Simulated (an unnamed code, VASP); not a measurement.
# GaPO4 in two plane-wave programs, part 2 of 2

Wanted: the spread between two codes on one cell, functional and k mesh. The cell is taken from a series of runs on this material, whose earlier steps may have relaxed, scaled, displaced or heated it; both programs get it as it stands.

VASP 6.6.1 and the unnamed code.

So far: The starting structure; the unnamed code: relaxation of cell and atoms, r2SCAN.

### 3. VASP: relaxation of cell and atoms, r2SCAN

Level of this step: r2SCAN; plane waves and PAW (Ga_d, P, O) (VASP).

The same cell, functional, mesh and smearing now go to VASP, with its own data sets.

Lines of VASP's logs that name or quote its potential files are left out.

Input file INCAR:

```
SYSTEM = GaPO4
PREC = Accurate
ENCUT = 660
EDIFF = 1E-07
NELM = 120
ISMEAR = 0
SIGMA = 0.02
LREAL = .FALSE.
ALGO = Normal
METAGGA = R2SCAN
LASPH = .TRUE.
NBANDS = 81
LORBIT = 11
LWAVE = .FALSE.
LCHARG = .FALSE.
ISIF = 3
IBRION = 2
NSW = 80
EDIFFG = -0.005
GGA_COMPAT = .FALSE.
NELMIN = 4
EFERMI = MIDGAP
LMIXTAU = .TRUE.
KPAR = 4
```

Input file POSCAR:

```
GaPO4
1.0
    4.8990000000      0.0000000000      0.0000000000
   -2.4495000000      4.2426580000      0.0000000000
    0.0000000000      0.0000000000     11.0340000000
Ga P O
3 3 12
Direct
    0.4564999294      0.0000000904      0.3333333333
    0.9999999320      0.4565000879      0.6666666667
    0.5434999345      0.5435000930      1.0000000000
    0.4557999096      0.0000000904      0.8333333333
    0.9999999320      0.4558000681      0.1666666667
    0.5441999543      0.5442001128      0.5000000000
    0.4068999314      0.3169000962      0.3927999819
    0.6830999262      0.0900000842      0.7261333152
    0.9099999382      0.5931000910      0.0594666485
    0.3168999377      0.4069000899      0.6072000181
    0.0899999257      0.6831000847      0.2738666848
    0.5930999325      0.9100000967      0.9405333515
    0.4086999560      0.2714001113      0.8722999819
    0.7285999111      0.1373000937      0.2056333152
    0.8626999287      0.5913000664      0.5389666485
    0.2713999528      0.4087001145      0.1277000181
    0.1372999352      0.7286000696      0.7943666848
    0.5912999079      0.8627000872      0.4610333515
```

Input file KPOINTS:

```
Automatic mesh
0
Gamma
6 6 2
0 0 0
```

The projector-augmented-wave data sets are Ga_d, P and O (PBE family, release 64).

Started as:

```
mpirun -np 4 vasp_std
```

Numbers of over 12 decimals in the logs are rounded to 6 here.

Output:

```text
[banner, memory and clock lines left out]
running    4 mpi-ranks, on    1 nodes
 distrk:  each k-point on    1 cores,    4 groups
 distr:  one band on    1 cores,    1 groups

 POSCAR found type information on POSCAR GaP O
 POSCAR found :  3 types and      18 ions
|                                                                             |
|               ----> ADVICE to this user running VASP <----                  |
|                                                                             |
|     You have a (more or less) 'large supercell' and for larger cells it     |
|     might be more efficient to use real-space projection operators.         |
|     Therefore, try LREAL= Auto in the INCAR file.                           |
|     Mind: For very accurate calculation, you might also keep the            |
|     reciprocal projection scheme (i.e. LREAL=.FALSE.).                      |
|                                                                             |

|                                                                             |
|               ----> ADVICE to this user running VASP <----                  |
|                                                                             |
|     You enforced a specific xc type in the INCAR file but a different       |
|     [... a line on the potential file left out ...]
|     I HOPE YOU KNOW WHAT YOU ARE DOING!                                     |
|                                                                             |

 LDA part: xc-table for (None), standard interpolation
 POSCAR, INCAR and KPOINTS ok, starting setup
 FFT: planning ... GRIDC
 FFT: planning ... GRID_SOFT
 FFT: planning ... GRID
 WAVECAR not read
 entering main loop
       N       E                     dE             d eps       ncg     rms          rms(c)
DAV:   1     0.200919677301E+04    0.20092E+04   -0.65722E+04  2793   0.253E+03
DAV:   2     0.247891082207E+03   -0.17613E+04   -0.16053E+04  2492   0.798E+02
DAV:   3    -0.186879590598E+03   -0.43477E+03   -0.42148E+03  2644   0.276E+02
DAV:   4    -0.222993044978E+03   -0.36113E+02   -0.35717E+02  2960   0.874E+01
DAV:   5    -0.224290823338E+03   -0.12978E+01   -0.12927E+01  3184   0.157E+01    0.435E+01
DAV:   6    -0.190828905014E+03    0.33462E+02   -0.37400E+01  3712   0.578E+01    0.233E+01
DAV:   7    -0.176443218739E+03    0.14386E+02   -0.10573E+01  3630   0.180E+01    0.516E+00
DAV:   8    -0.188768289203E+03   -0.12325E+02   -0.48489E+00  3311   0.160E+01    0.367E+00
DAV:   9    -0.172741661396E+03    0.16027E+02   -0.33426E+00  2960   0.844E+00    0.206E+00
DAV:  10    -0.174074723960E+03   -0.13331E+01   -0.97678E-01  2536   0.483E+00    0.114E+00
DAV:  11    -0.174048354036E+03    0.26370E-01   -0.67496E-02  3097   0.129E+00    0.883E-01
DAV:  12    -0.174602728452E+03   -0.55437E+00   -0.75479E-02  2518   0.138E+00    0.521E-01
DAV:  13    -0.174861083705E+03   -0.25836E+00   -0.83224E-02  2730   0.178E+00    0.252E-01
DAV:  14    -0.174866899792E+03   -0.58161E-02   -0.12354E-02  3135   0.602E-01    0.134E-01
[...]
DAV:  18    -0.174875885353E+03   -0.89802E-03   -0.27791E-04  2543   0.126E-01    0.130E-02
DAV:  19    -0.174875921676E+03   -0.36323E-04   -0.21289E-05  3827   0.464E-02    0.517E-03
DAV:  20    -0.174875917881E+03    0.37948E-05   -0.10946E-05  2678   0.188E-02    0.661E-03
DAV:  21    -0.174875921136E+03   -0.32544E-05   -0.39140E-06  2591   0.938E-03    0.323E-03
DAV:  22    -0.174875926009E+03   -0.48738E-05   -0.26382E-06  2469   0.108E-02    0.186E-03
DAV:  23    -0.174875926363E+03   -0.35362E-06   -0.56916E-07  2588   0.384E-03    0.296E-04
DAV:  24    -0.174875926694E+03   -0.33085E-06   -0.93396E-08  1807   0.207E-03    0.355E-04
DAV:  25    -0.174875926763E+03   -0.68614E-07   -0.19893E-08  1688   0.109E-03
   1 F= -.17487593E+03 E0= -.17487593E+03  d E =-.174876E+03
[... from here on, the cycles between the ionic steps are left out ...]
  20 F= -.17490232E+03 E0= -.17490232E+03  d E =-.725477E-04
  21 F= -.17490234E+03 E0= -.17490234E+03  d E =-.898786E-04
  22 F= -.17490237E+03 E0= -.17490237E+03  d E =-.327275E-04
  23 F= -.17490240E+03 E0= -.17490240E+03  d E =-.529516E-04
  24 F= -.17490242E+03 E0= -.17490242E+03  d E =-.227386E-04
  25 F= -.17490242E+03 E0= -.17490242E+03  d E =-.298289E-04
  26 F= -.17490243E+03 E0= -.17490243E+03  d E =-.949159E-05
  27 F= -.17490244E+03 E0= -.17490244E+03  d E =-.105366E-04
 curvature:  -0.62 expect dE=-0.978E-05 dE for cont linesearch -0.169E-09
 trial: gam= 0.01835 g(F)=  0.146E-04 g(S)=  0.129E-05 ort = 0.253E-06 (trialstep = 0.418E+00)
 search vector abs. value=  0.160E-04
 bond charge predicted
       N       E                     dE             d eps       ncg     rms          rms(c)
DAV:   1    -0.174902440303E+03   -0.48660E-05   -0.63065E-04  2497   0.112E-01    0.112E-02
DAV:   2    -0.174902440678E+03   -0.37465E-06   -0.24520E-05  2846   0.310E-02    0.383E-03
DAV:   3    -0.174902441457E+03   -0.77921E-06   -0.23550E-06  2841   0.773E-03    0.183E-03
DAV:   4    -0.174902441287E+03    0.16988E-06   -0.39931E-07  2018   0.450E-03    0.858E-04
DAV:   5    -0.174902441287E+03    0.47658E-09   -0.41098E-07  1837   0.363E-03
  28 F= -.17490244E+03 E0= -.17490244E+03  d E =-.578218E-05
 trial-energy change:   -0.000006  1 .order   -0.000006   -0.000007   -0.000004
 step:   1.2434(harm=  1.2434)  dis= 0.00038  next Energy=  -174.902445 (dE=-0.987E-05)
 reached required accuracy - stopping structural energy minimisation
```

Hardware: 4 MPI ranks of AMD EPYC 9R45 (Zen 5), shared host.

From OUTCAR (step 3):

```text
ion  position               nearest neighbor table
   1  0.456  0.000  0.333-  11 1.81   7 1.81  14 1.82  18 1.82
   2  1.000  0.457  0.667-   8 1.81  10 1.81  17 1.82  15 1.82
   3  0.543  0.544  0.000-  12 1.81   9 1.81  13 1.82  16 1.82
   4  0.456  0.000  0.833-  17 1.52  13 1.52   8 1.53  12 1.53
   5  1.000  0.456  0.167-  14 1.52  16 1.52  11 1.53   9 1.53
   6  0.544  0.544  0.500-  18 1.52  15 1.52   7 1.53  10 1.53
   7  0.407  0.317  0.393-   6 1.53   1 1.81
   8  0.683  0.090  0.726-   4 1.53   2 1.81
   9  0.910  0.593  0.059-   5 1.53   3 1.81
  10  0.317  0.407  0.607-   6 1.53   2 1.81
  11  0.090  0.683  0.274-   5 1.53   1 1.81
  12  0.593  0.910  0.941-   4 1.53   3 1.81
  13  0.409  0.271  0.872-   4 1.52   3 1.82
  14  0.729  0.137  0.206-   5 1.52   1 1.82
  15  0.863  0.591  0.539-   6 1.52   2 1.82
  16  0.271  0.409  0.128-   5 1.52   3 1.82
  17  0.137  0.729  0.794-   4 1.52   2 1.82
  18  0.591  0.863  0.461-   6 1.52   1 1.82

  LATTYP: Found a hexagonal cell.
 ALAT       =     4.8990000000
 C/A-ratio  =     2.2522963870

 Subroutine GETGRP returns: Found  6 space group operations
 (whereof  2 operations were pure point group operations)

The static configuration has the point symmetry C_2 .
 The point group associated with its full space group is D_3 .

 Found     14 irreducible k-points:

   k-points           NKPTS =     14   k-points in BZ     NKDIM =     14   number of bands    NBANDS=     81

   dimension x,y,z NGX =    42 NGY =   42 NGZ =   96
   dimension x,y,z NGXF=    84 NGYF=   84 NGZF=  192

   ENCUT  =  660.0 eV  48.51 Ry    6.96 a.u.  10.26 10.26 23.11*2*pi/ulx,y,z

   NELECT =     126.0000    total number of electrons

 k-points in reciprocal lattice and weights: Automatic mesh
   0.00000000  0.00000000  0.00000000       0.014
   0.16666667  0.00000000  0.00000000       0.083
   0.33333333 -0.00000000  0.00000000       0.083
   0.50000000  0.00000000  0.00000000       0.042
   0.16666667  0.16666667  0.00000000       0.083
   0.33333333  0.16666667  0.00000000       0.167
   0.33333333  0.33333333  0.00000000       0.028
   0.00000000  0.00000000  0.50000000       0.014
   0.16666667  0.00000000  0.50000000       0.083
[...]
0.33333333  0.16666667  0.50000000       0.167
   0.33333333  0.33333333  0.50000000       0.028

 average (electrostatic) potential at core
       1 -72.0693       2 -72.0693       3 -72.0693       4 -90.8880       5 -90.8880
       6 -90.8880       7 -76.6230       8 -76.6230       9 -76.6230      10 -76.6230
      11 -76.6230      12 -76.6230      13 -76.6435      14 -76.6435      15 -76.6435
      16 -76.6435      17 -76.6435      18 -76.6435

 E-fermi :   3.0797

 k-point     1 :       0.0000    0.0000    0.0000
  band No.  band energies     occupation
    ...
     59      -0.0751      2.00000
     60      -0.0751      2.00000
     61       0.2119      2.00000
     62       0.2957      2.00000
     63       0.2957      2.00000
     64       5.7723      0.00000
     65       7.5313      0.00000
     66       7.5313      0.00000
     67       9.8236      0.00000
     68       9.8236      0.00000
    ...

 k-point     2 :       0.1667    0.0000    0.0000
  band No.  band energies     occupation
    ...
     59      -0.0994      2.00000
     60      -0.0531      2.00000
     61       0.1981      2.00000
     62       0.2792      2.00000
     63       0.3271      2.00000
     64       6.1911      0.00000
     65       7.6085      0.00000
     66       7.7192      0.00000
     67       9.7361      0.00000
     68       9.9205      0.00000
    ...

 k-point     3 :       0.3333   -0.0000    0.0000
  band No.  band energies     occupation
    ...
     59      -0.0375      2.00000
     60       0.0137      2.00000
     61       0.2199      2.00000
     62       0.3102      2.00000
     63       0.3646      2.00000
     64       7.0868      0.00000
     65       7.7210      0.00000
     66       8.0487      0.00000
     67       9.5355      0.00000
     68       9.9319      0.00000
    ...

  Total       -0.0028448     -0.0028448     -0.0142004      0.0000000      0.0000000      0.0000000
  in kB       -0.0198453     -0.0198453     -0.0990619      0.0000000      0.0000000      0.0000000
  external PRESSURE =      -0.0462508 kB  Pullay stress =       0.0000000 kB

  energy-cutoff  :      660.00
  volume of cell :      229.67
      direct lattice vectors                 reciprocal lattice vectors
     4.893155659 -0.000000000 -0.000000000     0.204367093  0.117991409  0.000000000
    -2.446577829  4.237596654 -0.000000000     0.000000000  0.235982818  0.000000000
    -0.000000000 -0.000000000 11.076303000     0.000000000  0.000000000  0.090282832

 POSITION                                       TOTAL-FORCE (eV/Angst)
 -----------------------------------------------------------------------------------
      2.22563      0.00000      3.69210         0.004888     -0.000000     -0.000000
      3.78034      1.92745      7.38420        -0.002444      0.004233     -0.000000
      1.33376      2.31014     -0.00000        -0.002444     -0.004233      0.000000
      2.22387      0.00000      9.23025        -0.000085     -0.000000      0.000000
      3.78122      1.92593      1.84605         0.000042     -0.000073     -0.000000
      1.33464      2.31167      5.53815         0.000042      0.000073     -0.000000
      1.20979      1.36297      4.34262         0.003868      0.001542      0.000137
      3.10789      0.36623      8.03472        -0.003270      0.002579      0.000137
      3.02205      2.50840      0.65052        -0.000598     -0.004121      0.000137
      0.57547      1.72920      6.73369        -0.000598      0.004121     -0.000137
     -1.23678      2.87463      3.04158         0.003868     -0.001542     -0.000137
      0.66131      3.87137     10.42579        -0.003270     -0.002579     -0.000137
      1.32225      1.16433      9.64669        -0.001215     -0.002524      0.000042
      3.22369      0.56294      2.26248         0.002794      0.000210      0.000042
      2.79379      2.51032      5.95459        -0.001578      0.002315      0.000042
      0.34721      1.72727      1.42962        -0.001578     -0.002315     -0.000042
     -1.12432      3.07327      8.81382        -0.001215      0.002524     -0.000042
      0.77711      3.67466      5.12172         0.002794     -0.000210     -0.000042
 -----------------------------------------------------------------------------------
    total drift:                                0.005779     -0.004239     -0.000488

  FREE ENERGIE OF THE ION-ELECTRON SYSTEM (eV)
  ---------------------------------------------------
  free  energy   TOTEN  =      -174.9024412870 eV

  energy  without entropy=     -174.9024412870  energy(sigma->0) =     -174.90244129

 reached required accuracy - stopping structural energy minimisation

 total charge
# of ion       s       p       d       tot
------------------------------------------
    1        0.643   0.802  10.303  11.748
    2        0.643   0.802  10.303  11.748
    3        0.643   0.802  10.303  11.748
    4        0.892   1.509   0.000   2.401
    5        0.892   1.509   0.000   2.401
    6        0.892   1.509   0.000   2.401
    7        1.558   3.667   0.000   5.225
    8        1.558   3.667   0.000   5.225
    9        1.558   3.667   0.000   5.225
   10        1.558   3.667   0.000   5.225
   11        1.558   3.667   0.000   5.225
   12        1.558   3.667   0.000   5.225
   13        1.559   3.662   0.000   5.221
   14        1.559   3.662   0.000   5.221
   15        1.559   3.662   0.000   5.221
   16        1.559   3.662   0.000   5.221
   17        1.559   3.662   0.000   5.221
   18        1.559   3.662   0.000   5.221
--------------------------------------------------
tot         23.309  50.905  30.908 105.122

[... 3 further parts left out ...]
```

CONTCAR:

```
GaPO4
   1.00000000000000
     4.8931556586458127   -0.0000000000000000   -0.0000000000000000
    -2.4465778293229064    4.2375966535666478   -0.0000000000000000
    -0.0000000000000000   -0.0000000000000000   11.0763030000175533
  Ga              P               O
     3     3    12
Direct
     0.4548458730493168    0.0000000904000004    0.3333333332999970
     0.9999999320003654    0.4548460315500383    0.6666666667000030
     0.5451539908503203    0.5451541493499571    0.0000000000000000
     0.4544857296280290    0.0000000904000004    0.8333333332999970
     0.9999999319980206    0.4544858881240605    0.1666666667000030
     0.5455141342739536    0.5455142927759352    0.5000000000000000
     0.4080608033527264    0.3216375416503918    0.3920637821871271
     0.6783624807478941    0.0864235107031824    0.7253971154871308
     0.9135765116993800    0.5919392190464235    0.0587304487871282
     0.3216373831529519    0.4080609618535721    0.6079362178128733
     0.0864233522023368    0.6783626392496109    0.2746028845128688
     0.5919390605447143    0.9135766701968202    0.9412695512128721
     0.4076064699991841    0.2747622957675673    0.8709302008006673
     0.7252377266314763    0.1328444232344320    0.2042635341006640
     0.8671555991693406    0.5923935523979983    0.5375968674006685
     0.2747621372713445    0.4076066285020043    0.1290697991993330
     0.1328442647316118    0.7252378851324280    0.7957364658993286
     0.5923933938970465    0.8671557576655633    0.4624031325993319
```

The run keeps the 6 symmetry operations of its start, so it cannot find a distortion of lower symmetry.

### 4. Differences

Known differences besides the potentials themselves: VASP keeps PBE cores, the unnamed code makes them for the functional; the cutoff is 500 eV in the unnamed code and 660 eV in VASP; the unnamed code adds a Pulay correction to the stress that steers its cell, VASP none. Total energies have different zeros and are not compared.

The two programs side by side:

| quantity | unnamed code | VASP | difference |
| --- | --- | --- | --- |
| volume (Å³) | 230.94 | 229.67 | +0.55 % |
| edge a after relaxation, in the typed setting (Å) | 4.905 | 4.893 | +0.25 % |
| edge c after relaxation, in the typed setting (Å) | 11.083 | 11.076 | +0.06 % |

### 5. Outcome

```yaml
difference_in_volume_relaxation_of_cell_and_atoms_r2scan: 0.55 %
```

In words: The difference in volume is 0.55 % (relaxation of cell and atoms, r2SCAN), within the 1.2 % picked in this series as the mark of a large difference, as far as the stopping tolerances let one tell. How closely two codes agree says nothing of how well the functional describes the real material.

[Lines on the potential files, build, host, timing and source positions are cut from VASP's logs without a mark.]

[Logs are printed without paths, hosts, clocks, repeated set-up lines and the standing remarks that a program may print on its own settings, such as how far it seeks lower states.]

[Hosts, paths, dates, database ids (printed as entryN), source tags and the programs' standing remarks are cut or masked in the printed files.]

[VASP runs that did not converge can be left out without a line of their own.]
